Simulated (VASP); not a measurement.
# SrMg3 (Pmm2) in VASP: further runs

The runs below take SrMg3 through band structure, with PBEsol.

Everything below comes from runs of VASP 6.6.1. Logs are shortened: lines on timing, memory, paths and dates and some standing lists are left out, and cuts for length are marked.

### Step 1. The structure

The structure is orthorhombic, space group Pmm2 (No. 25). The conventional cell has a = 3.482 Å, b = 5.445 Å, c = 6.303 Å, α = 90.00°, β = 90.00°, γ = 90.00°. Around Sr (site symmetry mm2) lie 2 Sr at 3.48 Å and 10 Mg at 3.50 to 3.63 Å. Mg (site symmetry mm2) has 8 Mg at 3.25 to 3.48 Å and 2 Sr at 3.52 Å as nearest neighbours. Around Mg (site symmetry mm2) lie 6 Mg at 3.25 to 3.48 Å and 4 Sr at 3.50 Å. Mg (site symmetry mm2) has 8 Mg at 3.25 to 3.48 Å and 4 Sr at 3.57 to 3.63 Å as nearest neighbours.

The cell comes from a database or a generator and needn't be the stable form of this composition.

### Step 2. Band structure, PBEsol

The input, INCAR:

```
PREC     = Accurate       # precision mode
ENCUT    = 520            # plane-wave cutoff, eV
EDIFF    = 1E-7           # SCF threshold, eV
ISMEAR   = -1             # smearing method
SIGMA    = 0.05           # smearing width, eV
LREAL    = False          # projectors in reciprocal space
LASPH    = True           # aspherical terms in the spheres
NELM     = 100            # most SCF steps
ALGO     = Normal         # electronic algorithm
ISIF     = 2              # what is computed and relaxed
LWAVE    = False          # write WAVECAR
LCHARG   = False          # write CHGCAR
GGA      = PS             # functional
NBANDS   = 16             # bands
```

The input, KPOINTS:

```
regular mesh
0
Gamma
  6 4 3
```

The input, POSCAR:

```
SrMg3
1.0
    3.4819150000      0.0000000000      0.0000000000
    0.0000000000      5.4448420000      0.0000000000
    0.0000000000      0.0000000000      6.3034160000
Sr Mg
1 3
Direct
    0.5000000000      0.0000000000      0.1617390000
    0.5000000000      0.5000000000      0.8085480000
    0.0000000000      0.5000000000      0.3733820000
    0.0000000000      0.0000000000      0.6563310000
```

The input, KPOINTS_OPT:

```
path GXSYGZURTZ,YT,UX,SR
15
line-mode
reciprocal
 0.0000000000  0.0000000000  0.0000000000  G
 0.5000000000  0.0000000000  0.0000000000  X

 0.5000000000  0.0000000000  0.0000000000  X
 0.5000000000  0.5000000000  0.0000000000  S

 0.5000000000  0.5000000000  0.0000000000  S
 0.0000000000  0.5000000000  0.0000000000  Y

 0.0000000000  0.5000000000  0.0000000000  Y
 0.0000000000  0.0000000000  0.0000000000  G

 0.0000000000  0.0000000000  0.0000000000  G
 0.0000000000  0.0000000000  0.5000000000  Z

 0.0000000000  0.0000000000  0.5000000000  Z
 0.5000000000  0.0000000000  0.5000000000  U

 0.5000000000  0.0000000000  0.5000000000  U
 0.5000000000  0.5000000000  0.5000000000  R

 0.5000000000  0.5000000000  0.5000000000  R
 0.0000000000  0.5000000000  0.5000000000  T

 0.0000000000  0.5000000000  0.5000000000  T
 0.0000000000  0.0000000000  0.5000000000  Z

 0.0000000000  0.5000000000  0.0000000000  Y
 0.0000000000  0.5000000000  0.5000000000  T

 0.5000000000  0.0000000000  0.5000000000  U
 0.5000000000  0.0000000000  0.0000000000  X

 0.5000000000  0.5000000000  0.0000000000  S
 0.5000000000  0.5000000000  0.5000000000  R
```

Potentials or basis: VASP PAW PBE potentials, release 64 (Sr_sv, Mg).

Launch:

```bash
$ cat potpaw_PBE.64/Sr_sv/POTCAR potpaw_PBE.64/Mg/POTCAR > POTCAR
$ mpirun -np 1 vasp_std > vasp.out
```

OUTCAR:

```text
PREC = Accurate
   ENCUT = 520
   EDIFF = 1E-7
   ISMEAR = -1
   LREAL = False
   LASPH = True
   NELM = 100
   ISIF = 2
   GGA = PS

 ion  position               nearest neighbor table
   1  0.500  0.000  0.162-   3 3.50   3 3.50   3 3.50   3 3.50   2 3.52   2 3.52   4 3.57   4 3.57
                             4 3.63   4 3.63
   2  0.500  0.500  0.809-   3 3.25   3 3.25   4 3.37   4 3.37   4 3.37   4 3.37   1 3.52   1 3.52

   3  0.000  0.500  0.373-   2 3.25   2 3.25   4 3.25   4 3.25   1 3.50   1 3.50   1 3.50   1 3.50

   4  0.000  0.000  0.656-   3 3.25   3 3.25   2 3.37   2 3.37   2 3.37   2 3.37   1 3.57   1 3.57
                             1 3.63   1 3.63

  LATTYP: Found a simple orthorhombic cell.
 ALAT       =     3.4819150000
 B/A-ratio  =     1.5637492587
 C/A-ratio  =     1.8103302349

  Lattice vectors:

 A1 = (   3.4819150000,   0.0000000000,   0.0000000000)
 A2 = (   0.0000000000,   5.4448420000,   0.0000000000)
 A3 = (   0.0000000000,   0.0000000000,   6.3034160000)

Analysis of symmetry for initial positions (statically):
=====================================================================
 Subroutine PRICEL returns:
 Original cell was already a primitive cell.

 Routine SETGRP: Setting up the symmetry group for a
 simple orthorhombic supercell.

 Subroutine GETGRP returns: Found  4 space group operations
 (whereof  4 operations were pure point group operations)
 out of a pool of  8 trial point group operations.

The static configuration has the point symmetry C_2v.

Analysis of symmetry for dynamics (positions and initial velocities):
=====================================================================
 Subroutine PRICEL returns:
 Original cell was already a primitive cell.

 Routine SETGRP: Setting up the symmetry group for a
 simple orthorhombic supercell.

 Subroutine GETGRP returns: Found  4 space group operations
 (whereof  4 operations were pure point group operations)
 out of a pool of  8 trial point group operations.

The dynamic configuration has the point symmetry C_2v.

 Subroutine INISYM returns: Found  4 space group operations
 (whereof  4 operations are pure point group operations),
 and found     1 'primitive' translations

----------------------------------------------------------------------------------------

                                     Primitive cell

  volume of cell :     119.5032

  direct lattice vectors                    reciprocal lattice vectors
     3.481915000  0.000000000  0.000000000     0.287198280  0.000000000  0.000000000
     0.000000000  5.444842000  0.000000000     0.000000000  0.183660058  0.000000000
     0.000000000  0.000000000  6.303416000     0.000000000  0.000000000  0.158644138

  length of vectors
     3.481915000  5.444842000  6.303416000     0.287198280  0.183660058  0.158644138

  position of ions in fractional coordinates (direct lattice)
     0.500000000  0.000000000  0.161739000
     0.500000000  0.500000000  0.808548000
     0.000000000  0.500000000  0.373382000
     0.000000000  0.000000000  0.656331000

  ion indices of the primitive-cell ions
   primitive index   ion index
                 1           1
                 2           2
                 3           3
                 4           4

----------------------------------------------------------------------------------------

 KPOINTS: regular mesh

Automatic generation of k-mesh.
 Grid dimensions read from file:
 generate k-points for:    6    4    3

 Generating k-lattice:

  Cartesian coordinates                     Fractional coordinates (reciprocal lattice)
     0.047866380  0.000000000  0.000000000     0.166666667  0.000000000  0.000000000
     0.000000000  0.045915015  0.000000000     0.000000000  0.250000000  0.000000000
     0.000000000  0.000000000  0.052881379     0.000000000  0.000000000  0.333333333

  Length of vectors
     0.047866380  0.045915015  0.052881379

  Shift w.r.t. Gamma in fractional coordinates (k-lattice)
     0.000000000  0.000000000  0.000000000

 Subroutine IBZKPT returns following result:
 ===========================================

 Found     24 irreducible k-points:

 Following reciprocal coordinates:
            Coordinates               Weight
  0.000000  0.000000  0.000000      1.000000
  0.166667  0.000000  0.000000      2.000000
  0.333333  0.000000  0.000000      2.000000
  0.500000  0.000000  0.000000      1.000000
  0.000000  0.250000  0.000000      2.000000
  0.166667  0.250000  0.000000      4.000000
[... 16 lines left out ...]
  0.333333  0.500000  0.333333      4.000000
  0.500000  0.500000  0.333333      2.000000
   k-points           NKPTS =     24   k-points in BZ     NKDIM =     24   number of bands    NBANDS=     16
   number of dos      NEDOS =    301   number of ions     NIONS =      4
   total plane-waves  NPLWV =  53760
   dimension x,y,z NGX =    28 NGY =   40 NGZ =   48
   dimension x,y,z NGXF=    56 NGYF=   80 NGZF=   96
   ions per type =               1   3
   NGX,Y,Z   is equivalent  to a cutoff of  13.37, 12.21, 12.66 a.u.
   NGXF,Y,Z  is equivalent  to a cutoff of  26.74, 24.43, 25.32 a.u.
 SYSTEM =  unknown system
   PREC   = accura    normal or accurate (medium, high low for compatibility)
   ISTART =      0    job   : 0-new  1-cont  2-samecut
   ICHARG =      2    charge: 1-file 2-atom 10-const
   ISPIN  =      1    spin polarized calculation?
   LNONCOLLINEAR =      F non collinear calculations
   LSORBIT =      F    spin-orbit coupling
   LASPH  =      T    aspherical Exc in radial PAW
   ENCUT  =  520.0 eV  38.22 Ry    6.18 a.u.   6.47 10.12 11.72*2*pi/ulx,y,z
   NELM   =    100;   NELMIN=  2; NELMDL= -5     # of ELM steps
   EDIFF  = 0.1E-06   stopping-criterion for ELM
   LREAL  =      F    real-space projection
   EDIFFG = 0.1E-05   stopping-criterion for IOM
   NSW    =      0    number of steps for IOM
   IBRION =     -1    ionic relax: 0-MD 1-quasi-New 2-CG
   NFREE  =      0    steps in history (QN), initial steepest desc. (CG)
   ISIF   =      2    stress and relaxation
   ISYM   =      2    0-nonsym 1-usesym 2-fastsym
   POTIM  = 0.5000    time-step for ionic-motion
   TEBEG  =    0.0;   TEEND  =   0.0 temperature during run
   PSTRESS=    0.0 pullay stress
   NELECT =      16.0000    total number of electrons
   NUPDOWN=      -1.0000    fix difference up-down
   EMIN   =  10.00;   EMAX   =-10.00  energy-range for DOS
   EFERMI =   0.00;   METHOD = LEGACY
   ISMEAR =    -1;   SIGMA  =   0.05  broadening in eV -4-tet -1-fermi 0-gaus
   EFERMI_NEDOS =   21; number of points for ismear=-14 and -15
   IALGO  =     38    algorithm
   IMIX   =      4    mixing-type and parameters
     AMIX     =   0.40;   BMIX     =  1.00
     AMIX_MAG =   1.60;   BMIX_MAG =  1.00
  volume/ion in A,a.u.               =      29.88       201.61
  Fermi-wavevector in a.u.,A,eV,Ry     =   0.837507  1.582658  9.543367  0.701418
  Thomas-Fermi vector in A             =   1.951408
   LORBIT       =      0    0 simple, 1 ext, 2 COOP (PROOUT), +10 PAW based schemes
   GGA     = PS    functional components
   LHFCALC =     F    Hartree Fock is set to
   AEXX    =    0.0000 exact exchange contribution
   IVDW    =     0    specifies the selected vdW correction
   LEPSILON=     F    determine dielectric tensor
   LRPA    =     F    only Hartree local field effects (RPA)
 non-spin polarized calculation
  energy-cutoff  :      520.00
  volume of cell :      119.50
 maximum number of plane-waves:      3244
 NGX is ok and might be reduce to    28
   NGX = 13   NGY = 21   NGZ = 23

 number of electron      16.0000000 magnetization

 Free energy of the ion-electron system (eV)
  ---------------------------------------------------
  ext. energy  EPLUGINS =         0.00000000
  ---------------------------------------------------
  free energy    TOTEN  =        -6.71325921 eV

  energy without entropy =       -6.68931986  energy(sigma->0) =       -6.70128954

 E-fermi :   1.9662     XC(G=0):  -8.2184

 val. band max:        1.9596251053   @ k =   0.3333   0.5000   0.0000
 cond. band min:       2.0212422918   @ k =   0.5000   0.5000   0.0000
 fundamental gap:      0.0616171865
 Fermi energy:         1.9661886293

 k-point     1 :       0.0000    0.0000    0.0000
  band No.  band energies     occupation
      1     -33.7316      2.00000
      2     -15.8033      2.00000
      3     -15.7687      2.00000
      4     -15.5173      2.00000
      5      -3.6719      2.00000
      6      -0.0760      2.00000
[... 8 lines left out ...]
     15       7.1598      0.00000
     16       7.2128      0.00000

 k-point     2 :       0.1667    0.0000    0.0000
  band No.  band energies     occupation
      1     -33.7160      2.00000
      2     -15.7809      2.00000
      3     -15.7457      2.00000
      4     -15.7020      2.00000
      5      -3.3056      2.00000
      6       0.2627      2.00000
[... 8 lines left out ...]
     15       6.9027      0.00000
     16       7.3447      0.00000

 k-point     3 :       0.3333    0.0000    0.0000
  band No.  band energies     occupation
      1     -33.6845      2.00000
      2     -16.0510      2.00000
      3     -15.7355      2.00000
      4     -15.6987      2.00000
      5      -2.2465      2.00000
      6       1.0814      2.00000
[... 8 lines left out ...]
     15       6.2561      0.00000
     16       6.8510      0.00000

 k-point     4 :       0.5000    0.0000    0.0000
  band No.  band energies     occupation
      1     -33.6687      2.00000
      2     -16.2164      2.00000
      3     -15.7126      2.00000
      4     -15.6750      2.00000
      5      -0.5832      2.00000
      6      -0.5380      2.00000
[... 8 lines left out ...]
     15       5.1601      0.00000
     16       5.4986      0.00000
[... 324 lines left out ...]
 k-point    22 :       0.1667    0.5000    0.3333
  band No.  band energies     occupation
      1     -33.7158      2.00000
      2     -15.7929      2.00000
      3     -15.7464      2.00000
      4     -15.7011      2.00000
      5      -1.9534      2.00000
      6      -1.3990      2.00000
[... 8 lines left out ...]
     15       6.7692      0.00000
     16       7.1805      0.00000

 k-point    23 :       0.3333    0.5000    0.3333
  band No.  band energies     occupation
      1     -33.6844      2.00000
      2     -16.0493      2.00000
      3     -15.7456      2.00000
      4     -15.6991      2.00000
      5      -0.9961      2.00000
      6      -0.4802      2.00000
[... 8 lines left out ...]
     15       6.0683      0.00000
     16       6.8171      0.00000

 k-point    24 :       0.5000    0.5000    0.3333
  band No.  band energies     occupation
      1     -33.6685      2.00000
      2     -16.2144      2.00000
      3     -15.7216      2.00000
      4     -15.6752      2.00000
      5       0.2626      2.00000
      6       0.5895      2.00000
[... 8 lines left out ...]
     15       5.7283      0.00000
     16       6.0324      0.00000

------------------------ aborting loop because EDIFF is reached ----------------------------------------

  FORCE on cell =-STRESS in cart. coord.  units (eV):
  Direction    XX          YY          ZZ          XY          YZ          ZX
  --------------------------------------------------------------------------------------
  -------------------------------------------------------------------------------------
  Total        0.2689486     -0.7788009     -0.7959098      0.0000000      0.0000000      0.0000000
  in kB        3.6057908    -10.4413728    -10.6707513      0.0000000      0.0000000      0.0000000
  external PRESSURE =      -5.8354444 kB  Pullay stress =       0.0000000 kB

 VOLUME and BASIS-vectors are now :
 -----------------------------------------------------------------------------
  energy-cutoff  :      520.00
  volume of cell :      119.50
      direct lattice vectors                 reciprocal lattice vectors
     3.481915000  0.000000000  0.000000000     0.287198280  0.000000000  0.000000000
     0.000000000  5.444842000  0.000000000     0.000000000  0.183660058  0.000000000
     0.000000000  0.000000000  6.303416000     0.000000000  0.000000000  0.158644138

 POSITION                                       TOTAL-FORCE (eV/Angst)
 -----------------------------------------------------------------------------------
      1.74096      0.00000      1.01951         0.000000      0.000000     -0.078202
      1.74096      2.72242      5.09661         0.000000      0.000000      0.004303
      0.00000      2.72242      2.35358         0.000000      0.000000      0.059502
      0.00000      0.00000      4.13713         0.000000      0.000000      0.014397
 -----------------------------------------------------------------------------------
    total drift:                                0.000000     -0.000000      0.000371

  FREE ENERGIE OF THE ION-ELECTRON SYSTEM (eV)
  ---------------------------------------------------
  free  energy   TOTEN  =        -6.7132592129 eV

  energy  without entropy=       -6.6893198614  energy(sigma->0) =       -6.70128954
```

Run time: 6 min. Hardware: 1 thread of AMD EPYC 7R43 (Zen 3), shared host; peak memory 0.22 GiB.

What came out:

| Item | Value |
| --- | --- |
| Free energy | -6.7133 eV |
| Pressure | -0.6 GPa |
| Largest force | 0.078 eV/Å |
| Band gap along the path | none (metal or under the smearing width) |

Forces in eV/Å, atoms in the order of the input:
```
Sr   0.000  0.000 -0.078
Mg   0.000  0.000  0.004
Mg   0.000  0.000  0.060
Mg   0.000  0.000  0.014
```

Stress tensor (GPa, compression positive):
```
 0.36  0.00  0.00
 0.00 -1.04  0.00
 0.00  0.00 -1.07
```

Levels at the corners of the path, in eV from the Fermi level:
```csv
point,band 6,band 7,band 8,band 9,band 10,band 11
Γ,-2.04,-1.47,-0.61,-0.61,1.03,1.39
X,-2.50,-0.43,0.32,0.48,1.54,1.58
X,-2.50,-0.43,0.32,0.48,1.54,1.58
S,-1.30,-1.09,-0.98,0.06,0.82,1.10
S,-1.30,-1.09,-0.98,0.06,0.82,1.10
Y,-4.12,-1.34,-0.57,-0.31,0.21,2.25
Y,-4.12,-1.34,-0.57,-0.31,0.21,2.25
Γ,-2.04,-1.47,-0.61,-0.61,1.03,1.39
Γ,-2.04,-1.47,-0.61,-0.61,1.03,1.39
Z,-4.06,-0.81,-0.06,0.20,1.14,1.34
Z,-4.06,-0.81,-0.06,0.20,1.14,1.34
U,-1.78,-1.05,-0.75,0.59,1.59,1.74
U,-1.78,-1.05,-0.75,0.59,1.59,1.74
R,-1.37,-1.08,-1.01,-0.41,0.15,1.02
R,-1.37,-1.08,-1.01,-0.41,0.15,1.02
T,-3.45,-2.87,-2.24,1.43,2.11,2.43
T,-3.45,-2.87,-2.24,1.43,2.11,2.43
Z,-4.06,-0.81,-0.06,0.20,1.14,1.34
Y,-4.12,-1.34,-0.57,-0.31,0.21,2.25
T,-3.45,-2.87,-2.24,1.43,2.11,2.43
U,-1.78,-1.05,-0.75,0.59,1.59,1.74
X,-2.50,-0.43,0.32,0.48,1.54,1.58
S,-1.30,-1.09,-0.98,0.06,0.82,1.10
R,-1.37,-1.08,-1.01,-0.41,0.15,1.02
```

Caveat: the PAW data sets were made with another functional, which shifts forces and pressure a little.

(Continued in part 2 of 2.)
